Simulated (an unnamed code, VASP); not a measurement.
# AlAs in two plane-wave programs

One calculation is typed for both programs; each brings its own data sets and cutoff. How far apart do they land? The cell is taken from a series of VASP runs on this material, whose earlier steps may have relaxed, scaled or displaced it; both programs get it as it stands.

Program: the unnamed code. Level of theory: plane waves, with VASP 6.6.1 beside it; single point at PBEsol, single point at PBEsol, spin-orbit coupling and band structure at PBEsol. Results are calculated unless marked as measured.

### Step 1. Set-up

The structure is cubic, space group F-43m (No. 216). The conventional cell has a = 5.661 Å, b = 5.661 Å, c = 5.661 Å, α = 90.00°, β = 90.00°, γ = 90.00°. Al has 4 As at 2.45 Å nearest. Nearest to As lie 4 Al at 2.45 Å. Farther neighbours are not listed.

### Step 2. VASP: single point, PBEsol

A single point gives forces, pressure and levels at one fixed geometry, so differences don't come from the geometry; what else differs is listed under the comparison.

Lines of VASP's logs that name or quote its potential files are left out.

File INCAR:

```
SYSTEM = AlAs
PREC = Accurate
ENCUT = 400
EDIFF = 1E-08
NELM = 100
ISMEAR = 0
SIGMA = 0.02
LREAL = .FALSE.
ALGO = Normal
GGA = PS
NBANDS = 10
LORBIT = 11
LWAVE = .FALSE.
LCHARG = .FALSE.
KPAR = 4
```

File POSCAR:

```
AlAs
1.0
    0.0000000000      2.8304000000      2.8304000000
    2.8304000000      0.0000000000      2.8304000000
    2.8304000000      2.8304000000      0.0000000000
Al As
1 1
Direct
    0.0000000000      0.0000000000      0.0000000000
    0.2500000000      0.2500000000      0.2500000000
```

File KPOINTS:

```
Automatic mesh
0
Gamma
8 8 8
0 0 0
```

File KPOINTS_OPT:

```
points round the band edges
26
Reciprocal
  0.0000000000   0.0000000000   0.0000000000 1
  0.5000000000   0.5000000000   0.0000000000 1
  0.0000000000  -0.0036037772  -0.0036037772 1
  0.0000000000   0.0036037772   0.0036037772 1
 -0.0036037772   0.0000000000  -0.0036037772 1
  0.0036037772   0.0000000000   0.0036037772 1
 -0.0036037772  -0.0036037772   0.0000000000 1
  0.0036037772   0.0036037772   0.0000000000 1
  0.0000000000  -0.0135141645  -0.0135141645 1
  0.0000000000   0.0135141645   0.0135141645 1
 -0.0135141645   0.0000000000  -0.0135141645 1
  0.0135141645   0.0000000000   0.0135141645 1
 -0.0135141645  -0.0135141645   0.0000000000 1
  0.0135141645   0.0135141645   0.0000000000 1
  0.5000000000   0.4963962228  -0.0036037772 1
  0.5000000000   0.5036037772   0.0036037772 1
  0.4963962228   0.5000000000  -0.0036037772 1
  0.5036037772   0.5000000000   0.0036037772 1
  0.4963962228   0.4963962228   0.0000000000 1
  0.5036037772   0.5036037772   0.0000000000 1
  0.5000000000   0.4864858355  -0.0135141645 1
  0.5000000000   0.5135141645   0.0135141645 1
  0.4864858355   0.5000000000  -0.0135141645 1
  0.5135141645   0.5000000000   0.0135141645 1
  0.4864858355   0.4864858355   0.0000000000 1
  0.5135141645   0.5135141645   0.0000000000 1
```

PAW data sets: Al and As (PBE family, release 64).

Run with:

```sh
$ mpirun -np 4 vasp_std
```

Numbers of over 12 decimals in the logs are rounded to 6 here.

Output:

```text
[banner, memory and clock lines left out]
running    4 mpi-ranks, on    1 nodes
 distrk:  each k-point on    1 cores,    4 groups
 distr:  one band on    1 cores,    1 groups

 POSCAR found type information on POSCAR AlAs
 POSCAR found :  2 types and       2 ions
|                                                                             |
|               ----> ADVICE to this user running VASP <----                  |
|                                                                             |
|     You enforced a specific xc type in the INCAR file but a different       |
|     [... a line on the potential file left out ...]
|     I HOPE YOU KNOW WHAT YOU ARE DOING!                                     |
|                                                                             |

 LDA part: xc-table for (Slater+PW92), standard interpolation
 POSCAR, INCAR and KPOINTS ok, starting setup
 FFT: planning ... GRIDC
 FFT: planning ... GRID_SOFT
 FFT: planning ... GRID
 WAVECAR not read
 entering main loop
       N       E                     dE             d eps       ncg     rms          rms(c)
DAV:   1     0.103164654173E+02    0.10316E+02   -0.27369E+03   588   0.490E+02
DAV:   2    -0.952033377930E+01   -0.19837E+02   -0.19244E+02   732   0.807E+01
DAV:   3    -0.103259124260E+02   -0.80558E+00   -0.80456E+00   730   0.173E+01
DAV:   4    -0.103308443653E+02   -0.49319E-02   -0.49317E-02   684   0.161E+00
DAV:   5    -0.103309306679E+02   -0.86303E-04   -0.86302E-04   680   0.202E-01    0.328E+00
DAV:   6    -0.101107357080E+02    0.22019E+00   -0.36327E-01   612   0.233E+00    0.187E+00
DAV:   7    -0.100636226703E+02    0.47113E-01   -0.17794E-01   702   0.174E+00    0.655E-01
DAV:   8    -0.100618702164E+02    0.17525E-02   -0.11090E-02   624   0.523E-01    0.925E-02
DAV:   9    -0.100618895151E+02   -0.19299E-04   -0.48344E-04   658   0.127E-01    0.457E-02
DAV:  10    -0.100619368522E+02   -0.47337E-04   -0.59380E-05   666   0.454E-02    0.612E-03
DAV:  11    -0.100619384044E+02   -0.15523E-05   -0.46694E-06   706   0.110E-02    0.518E-03
DAV:  12    -0.100619382981E+02    0.10633E-06   -0.17608E-06   638   0.581E-03    0.312E-03
DAV:  13    -0.100619382976E+02    0.46617E-09   -0.17356E-07   646   0.199E-03    0.118E-03
DAV:  14    -0.100619383080E+02   -0.10378E-07   -0.36337E-08   632   0.866E-04    0.181E-04
DAV:  15    -0.100619383047E+02    0.32946E-08   -0.52861E-10   336   0.164E-04
   1 F= -.10061938E+02 E0= -.10061938E+02  d E =-.223148E-11
 Start KPOINTS_OPT (optional k-point list driver)
k-point batch [1-26\26]
       N       E                     dE             ncg
DAV:   1     0.575819628888E+03   -0.29476E+04      528
DAV:   2     0.406226577888E+02   -0.53520E+03      724
DAV:   3     0.230902874098E+02   -0.17532E+02      804
DAV:   4     0.230138129752E+02   -0.76474E-01      638
DAV:   5     0.230127192829E+02   -0.10937E-02      734
DAV:   6     0.230126931499E+02   -0.26133E-04      664
DAV:   7     0.230126923937E+02   -0.75617E-06      720
DAV:   8     0.230126923726E+02   -0.21136E-07      702
DAV:   9     0.230126923730E+02    0.45568E-09      586
```

Hardware: 4 MPI ranks of AMD EPYC 7R43 (Zen 3), shared host.

OUTCAR, selected parts (step 2):

```text
ion  position               nearest neighbor table
   1  0.000  0.000  0.000-   2 2.45   2 2.45   2 2.45   2 2.45
   2  0.250  0.250  0.250-   1 2.45   1 2.45   1 2.45   1 2.45

  LATTYP: Found a face centered cubic cell.
 ALAT       =     5.6608000000

 Subroutine GETGRP returns: Found 24 space group operations
 (whereof 24 operations were pure point group operations)

The static configuration has the point symmetry T_d .

 Found     29 irreducible k-points:

   k-points           NKPTS =     29   k-points in BZ     NKDIM =     29   number of bands    NBANDS=     10

   dimension x,y,z NGX =    28 NGY =   28 NGZ =   28
   dimension x,y,z NGXF=    56 NGYF=   56 NGZF=   56

   ENCUT  =  400.0 eV  29.40 Ry    5.42 a.u.   6.53  6.53  6.53*2*pi/ulx,y,z

   NELECT =       8.0000    total number of electrons

 k-points in reciprocal lattice and weights: Automatic mesh
   0.00000000  0.00000000  0.00000000       0.002
   0.12500000  0.00000000  0.00000000       0.016
   0.25000000  0.00000000  0.00000000       0.016
   0.37500000  0.00000000  0.00000000       0.016
   0.50000000  0.00000000  0.00000000       0.008
   0.12500000  0.12500000  0.00000000       0.012
   0.25000000  0.12500000  0.00000000       0.047
   0.37500000  0.12500000  0.00000000       0.047
   0.50000000  0.12500000  0.00000000       0.047
[...]
-0.37500000  0.50000000  0.12500000       0.023
  -0.25000000  0.50000000  0.25000000       0.012

 average (electrostatic) potential at core
       1 -75.9419       2 -49.4163

 E-fermi :   3.8855

 k-point     1 :       0.0000    0.0000    0.0000
  band No.  band energies     occupation
      1      -8.0853      2.00000
      2       3.8025      2.00000
      3       3.8025      2.00000
      4       3.8025      2.00000
      5       5.7818      0.00000
      6       8.0645      0.00000
      7       8.0645      0.00000
      8       8.0645      0.00000
      9      12.5132      0.00000
    ...

 k-point     2 :       0.1250    0.0000    0.0000
  band No.  band energies     occupation
      1      -7.9318      2.00000
      2       2.3586      2.00000
      3       3.6408      2.00000
      4       3.6408      2.00000
      5       6.5413      0.00000
      6       8.3470      0.00000
      7       8.3470      0.00000
      8       8.4548      0.00000
      9      12.1640      0.00000
    ...

 k-point     3 :       0.2500    0.0000    0.0000
  band No.  band energies     occupation
      1      -7.5056      2.00000
      2       0.3924      2.00000
      3       3.3224      2.00000
      4       3.3224      2.00000
      5       6.3604      0.00000
      6       8.6815      0.00000
      7       8.6815      0.00000
      8      10.1823      0.00000
      9      12.0549      0.00000
    ...

  Total        0.2282751      0.2282751      0.2282751      0.0000000      0.0000000     -0.0000000
  in kB        8.0648379      8.0648379      8.0648379      0.0000000      0.0000000     -0.0000000
  external PRESSURE =       8.0648379 kB  Pullay stress =       0.0000000 kB

  energy-cutoff  :      400.00
  volume of cell :       45.35
      direct lattice vectors                 reciprocal lattice vectors
     0.000000000  2.830400000  2.830400000    -0.176653477  0.176653477  0.176653477
     2.830400000  0.000000000  2.830400000     0.176653477 -0.176653477  0.176653477
     2.830400000  2.830400000  0.000000000     0.176653477  0.176653477 -0.176653477

 POSITION                                       TOTAL-FORCE (eV/Angst)
 -----------------------------------------------------------------------------------
      0.00000      0.00000      0.00000        -0.000000      0.000000      0.000000
      1.41520      1.41520      1.41520         0.000000     -0.000000     -0.000000
 -----------------------------------------------------------------------------------
    total drift:                                0.000000      0.000000      0.000000

  FREE ENERGIE OF THE ION-ELECTRON SYSTEM (eV)
  ---------------------------------------------------
  free  energy   TOTEN  =       -10.0619383047 eV

  energy  without entropy=      -10.0619383047  energy(sigma->0) =      -10.06193830

 total charge
# of ion       s       p       d       tot
------------------------------------------
    1        0.403   0.369   0.000   0.772
    2        1.197   1.683   0.024   2.905
--------------------------------------------------
tot          1.600   2.052   0.024   3.676

[... 3 further parts left out ...]
```

The run ends at a pressure of 0.81 GPa.

### Step 3. The unnamed code: single point, PBEsol

The unnamed code runs on its default PAW (the set named soft_2) files.

The same cell, functional, mesh and smearing now go to the unnamed code, which takes its cutoff from its data sets.

File input.yaml:

```yaml
crystal:
  lattice:
    - [0.0, 2.8304, 2.8304]
    - [2.8304, 0.0, 2.8304]
    - [2.8304, 2.8304, 0.0]
  atoms:
    - { symbol: Al, position: [0.0, 0.0, 0.0] }
    - { symbol: As, position: [0.25, 0.25, 0.25] }
hamiltonian:
  xc: pbesol
  pseudopotentials: { kind: paw }
kpoints:
  mp_grid: { grid: [8, 8, 8] }
scf:
  occupations: { method: gaussian, width: 0.02 }
  n_extra_bands: 4
output:
  forces: true
  stress: true
  eigenvalues: true
```

Run with:

```sh
$ dft run input.yaml --threads 2 --pin off --max-ram 4608MiB --backend cpu --events-out ev --progress --plain --runs-dir out
```

Output:

```text
scf.n_extra_bands = 4 over 9 filled bands (N_el = 18.0): the run solves 13 bands
Engine: dft, aarch64-unknown-linux-gnu
Pseudopotentials: kind: paw
Pseudopotential: Al, paw, valence charge 3, recommended cutoff 420 eV (normal), Al.paw
Pseudopotential: As, paw, valence charge 15, recommended cutoff 420 eV (normal), As.paw
Functional definition: PBEsol
  exchange = pbesol_x
  correlation = pbesol_c
Crystal: 2 atoms, lattice volume = 45.350 Å³
Basis set: ecut = 420 eV, 893 PW (Γ), exchange–correlation on 54×54×54 points (8 copies of the dense FFT grid, shifted against one another)
Bands: 13, of which v1, the nominal top of the filled ones, is band 9 counted from 1 (8 counted from 0)
Symmetry: 24 space group operations
Space group: F-43m (ITA 216), of the structure as read, at distance tolerance 3.6e-5 Å
k-points: 29 of 512 (time reversal used)
Non-local potential: Al, projectors of the file, l = 0: 2, l = 1: 2, l = 2: 1
Non-local potential: As, projectors of the file, l = 0: 2, l = 1: 2, l = 2: 3, l = 3: 1
PAW form: soft (Blöchl's): semilocal exchange-correlation on the pseudo side does not see the compensation charge
PAW frozen core: Al, regenerated for the run's functional, and the local potential with it (the file was generated under x = pbe(κ = 0.804, μ = 0.219515), c = pbe(β = 0.066725))
PAW frozen core: As, regenerated for the run's functional, and the local potential with it (the file was generated under x = pbe(κ = 0.804, μ = 0.219515), c = pbe(β = 0.066725))
PAW one-centre angular grid: Al, 110 points (default); XC on 64 Gauss nodes
PAW one-centre angular grid: As, 590 points (default); XC on 64 Gauss nodes
Initial density: superposition of atomic densities (neutral atoms: chi_scale 0, normalization atom), corrected by the library's trained network
Initial wavefunctions: pseudopotential atomic-orbital guess
Functional: x = pbesol(κ = 0.804, μ = 0.123457), c = pbesol(β = 0.046)
SCF iter   1: F=—  HF=-5338.443241 eV  |F-HF|=—  |Δ(HF+E_count)|=         —  Δρ=2.73e-3  dr2=5.88e-3  ethr=1.77e-3  ⟨swp⟩=6.0  Hψ=2352  notcnv=0
preconditioner: auto → none  [insulator: Δε(μ)=1.292 eV  Ē_g=9.858 eV  σ=0.020 eV  W_gap=1.00  n_scr=14 (ndim 8)  ℏωp=15.6 eV  f_vac=0.006  D(μ)=0.00/eV (n_scr^D=0)  ε∞_Penn≈3.5]
SCF iter   2: F=—  HF=-5338.441566 eV  |F-HF|=—  |Δ(HF+E_count)|=   1.68e-3  Δρ=1.08e-3  dr2=5.40e-4  ethr=3.27e-5  ⟨swp⟩=2.6  Hψ=832  notcnv=0
SCF iter   3: F=—  HF=-5338.441570 eV  |F-HF|=—  |Δ(HF+E_count)|=   4.18e-6  Δρ=3.44e-4  dr2=4.98e-5  ethr=3.00e-6  ⟨swp⟩=2.0  Hψ=493  notcnv=0
SCF iter   4: F=—  HF=-5338.441550 eV  |F-HF|=—  |Δ(HF+E_count)|=   1.98e-5  Δρ=7.94e-5  dr2=1.58e-6  ethr=2.77e-7  ⟨swp⟩=2.6  Hψ=575  notcnv=0
SCF iter   5: F=—  HF=-5338.441551 eV  |F-HF|=—  |Δ(HF+E_count)|=   7.56e-7  Δρ=9.48e-6  dr2=2.39e-8  ethr=8.77e-9  ⟨swp⟩=2.0  Hψ=621  notcnv=0
SCF iter   6: F=-5338.441551 eV  HF=-5338.441551 eV  |F-HF|=5.36e-9  |Δ(HF+E_count)|=   7.45e-8  Δρ=3.22e-6  dr2=3.08e-9  ethr=1.33e-10  ⟨swp⟩=4.0  Hψ=1096  notcnv=0
SCF 1 converged in 6 iterations: F = -5338.441551 eV  dr2 = 3.08e-9
  greatest PAW one-centre occupation: 0.999 electrons in one spin orbital (limit 2), on the As atom at site 1 (counted from 0), in its partial waves of l = 2
SCF converged after 6 iterations
Free energy (F): -5338.441551 eV
Harris-Foulkes:  -5338.441551 eV  (|F-HF|=5.36e-9)
Internal energy: -5338.441551 eV  (E = F + TS)
E sigma→0 (E₀):  -5338.441551 eV
Fermi energy:    6.938264 eV
--- Per-component energies (eV) ---
  E_band       = -268.507962
  E_kinetic    = 126.748459
  E_local      = -2115.992098  (includes V_loc(G=0)·N_el)
  E_nonlocal   = -657.625676
  E_hartree    = 1130.067186
  E_xc         = -118.031771
  E_vxc        = -108.399773  (∫ρ·V_xc dr)
  E_paw        = -2248.257165  (= ΣΔE_a)
  E_vpaw       = 226.624405  (= ΣTr[D̂ρ^β])
  E_aug_tail   = 0.000005  (compensation charges beyond the density's cutoff)
  E_ewald      = -1456.336059
  E_core_change = 0.985568  (= ΣΔE_core)
  E_smearing   = -0.000000  (= −TS)
  E_closure    = -0.000000  (closes the sum)
  Σ components = -5338.441551   (vs F -5338.441551, Δ=0.00e0)
--- Forces (eV/Å), atoms counted from 1 ---
  atom   1  Al     0.00000000    -0.00000000    -0.00000000
  atom   2  As    -0.00000000     0.00000000     0.00000000
  max |Σ_I F_I| component: 1.55e-16 eV/Å
--- Stress (GPa, compression-positive) ---
        0.538835       0.000000      -0.000000
        0.000000       0.538835       0.000000
       -0.000000       0.000000       0.538835
  P = ⅓ Tr σ = 0.5388 GPa (5.388 kbar)
--- Band table (eV; the first three rows and the last of 29) ---
  k-point 0: bands = [... 5 lower, -5.6147, 6.2730, 6.2730, 6.2730, 8.2352, 10.5471, 10.5471, 10.5471]
  k-point 1: bands = [... 5 lower, -5.4616, 4.8298, 6.1121, 6.1121, 9.0026, 10.8288, 10.8288, 10.9301]
  k-point 2: bands = [... 5 lower, -5.0369, 2.8684, 5.7950, 5.7950, 8.8302, 11.1628, 11.1628, 12.6488]
  k-point 28: bands = [... 5 lower, -3.6140, 1.1941, 3.0667, 3.4244, 10.5090, 11.8963, 11.9245, 12.2572]
```

Wall time 1.7 s (2 threads of Arm Neoverse N1, shared host); peak memory 0.29 GiB; 3 s of CPU time.

In the SCF lines HF is the Harris–Foulkes energy and dr2 the Hartree energy of the density residual, in eV; the loop may stop once dr2 is under the threshold and the program's other checks hold. Hψ counts applications of the Hamiltonian.

The run ends at a pressure of 0.54 GPa.

### Step 4. Side by side

Known differences besides the potentials themselves: the data sets hold 18 valence electrons in the unnamed code (default PAW (the set named soft_2) files) and 8 in VASP; the cutoff is 420 eV in the unnamed code and 400 eV in VASP; the unnamed code makes its cores anew for this functional, VASP keeps those of its PBE data sets; VASP leaves aspherical gradient terms in its spheres out (LASPH is not set), the unnamed code keeps them. Total energies have different zeros and are not compared.

Compared:

| quantity | unnamed code | VASP | difference |
| --- | --- | --- | --- |
| pressure (GPa) | 0.54 | 0.81 | -0.27 |
| gap on the k mesh (eV) | 1.331 | 1.319 | +0.012 |

A gap on the mesh is an upper bound, since the band edges may lie between its points.

### Step 5. Other set-ups

Further runs change the set-up of one program: the unnamed code's method, potentials or start, or VASP's data sets, cutoff or form of LDA. The table gives the unnamed code less VASP for each quantity, since a change that brings one quantity closer may part another.

| run | pressure (GPa) | gap on the k mesh (eV) |
| --- | --- | --- |
| as above | -0.27 | 0.012 |
| unnamed code's all-electron LAPW method | -0.29 | 0.011 |

The further unnamed-code run took 12 s on 2 threads of Arm Neoverse N1, shared host.

(Continued in part 2 of 2.)

[Lines on the potential files, build, host, timing and source positions are cut from VASP's logs without a mark.]

[Logs are printed without paths, hosts, clocks, repeated set-up lines and the standing remarks that a program may print on its own settings, such as how far it seeks lower states.]

[Hosts, paths, dates, database ids (printed as entryN), source tags and the programs' standing remarks are cut or masked in the printed files.]
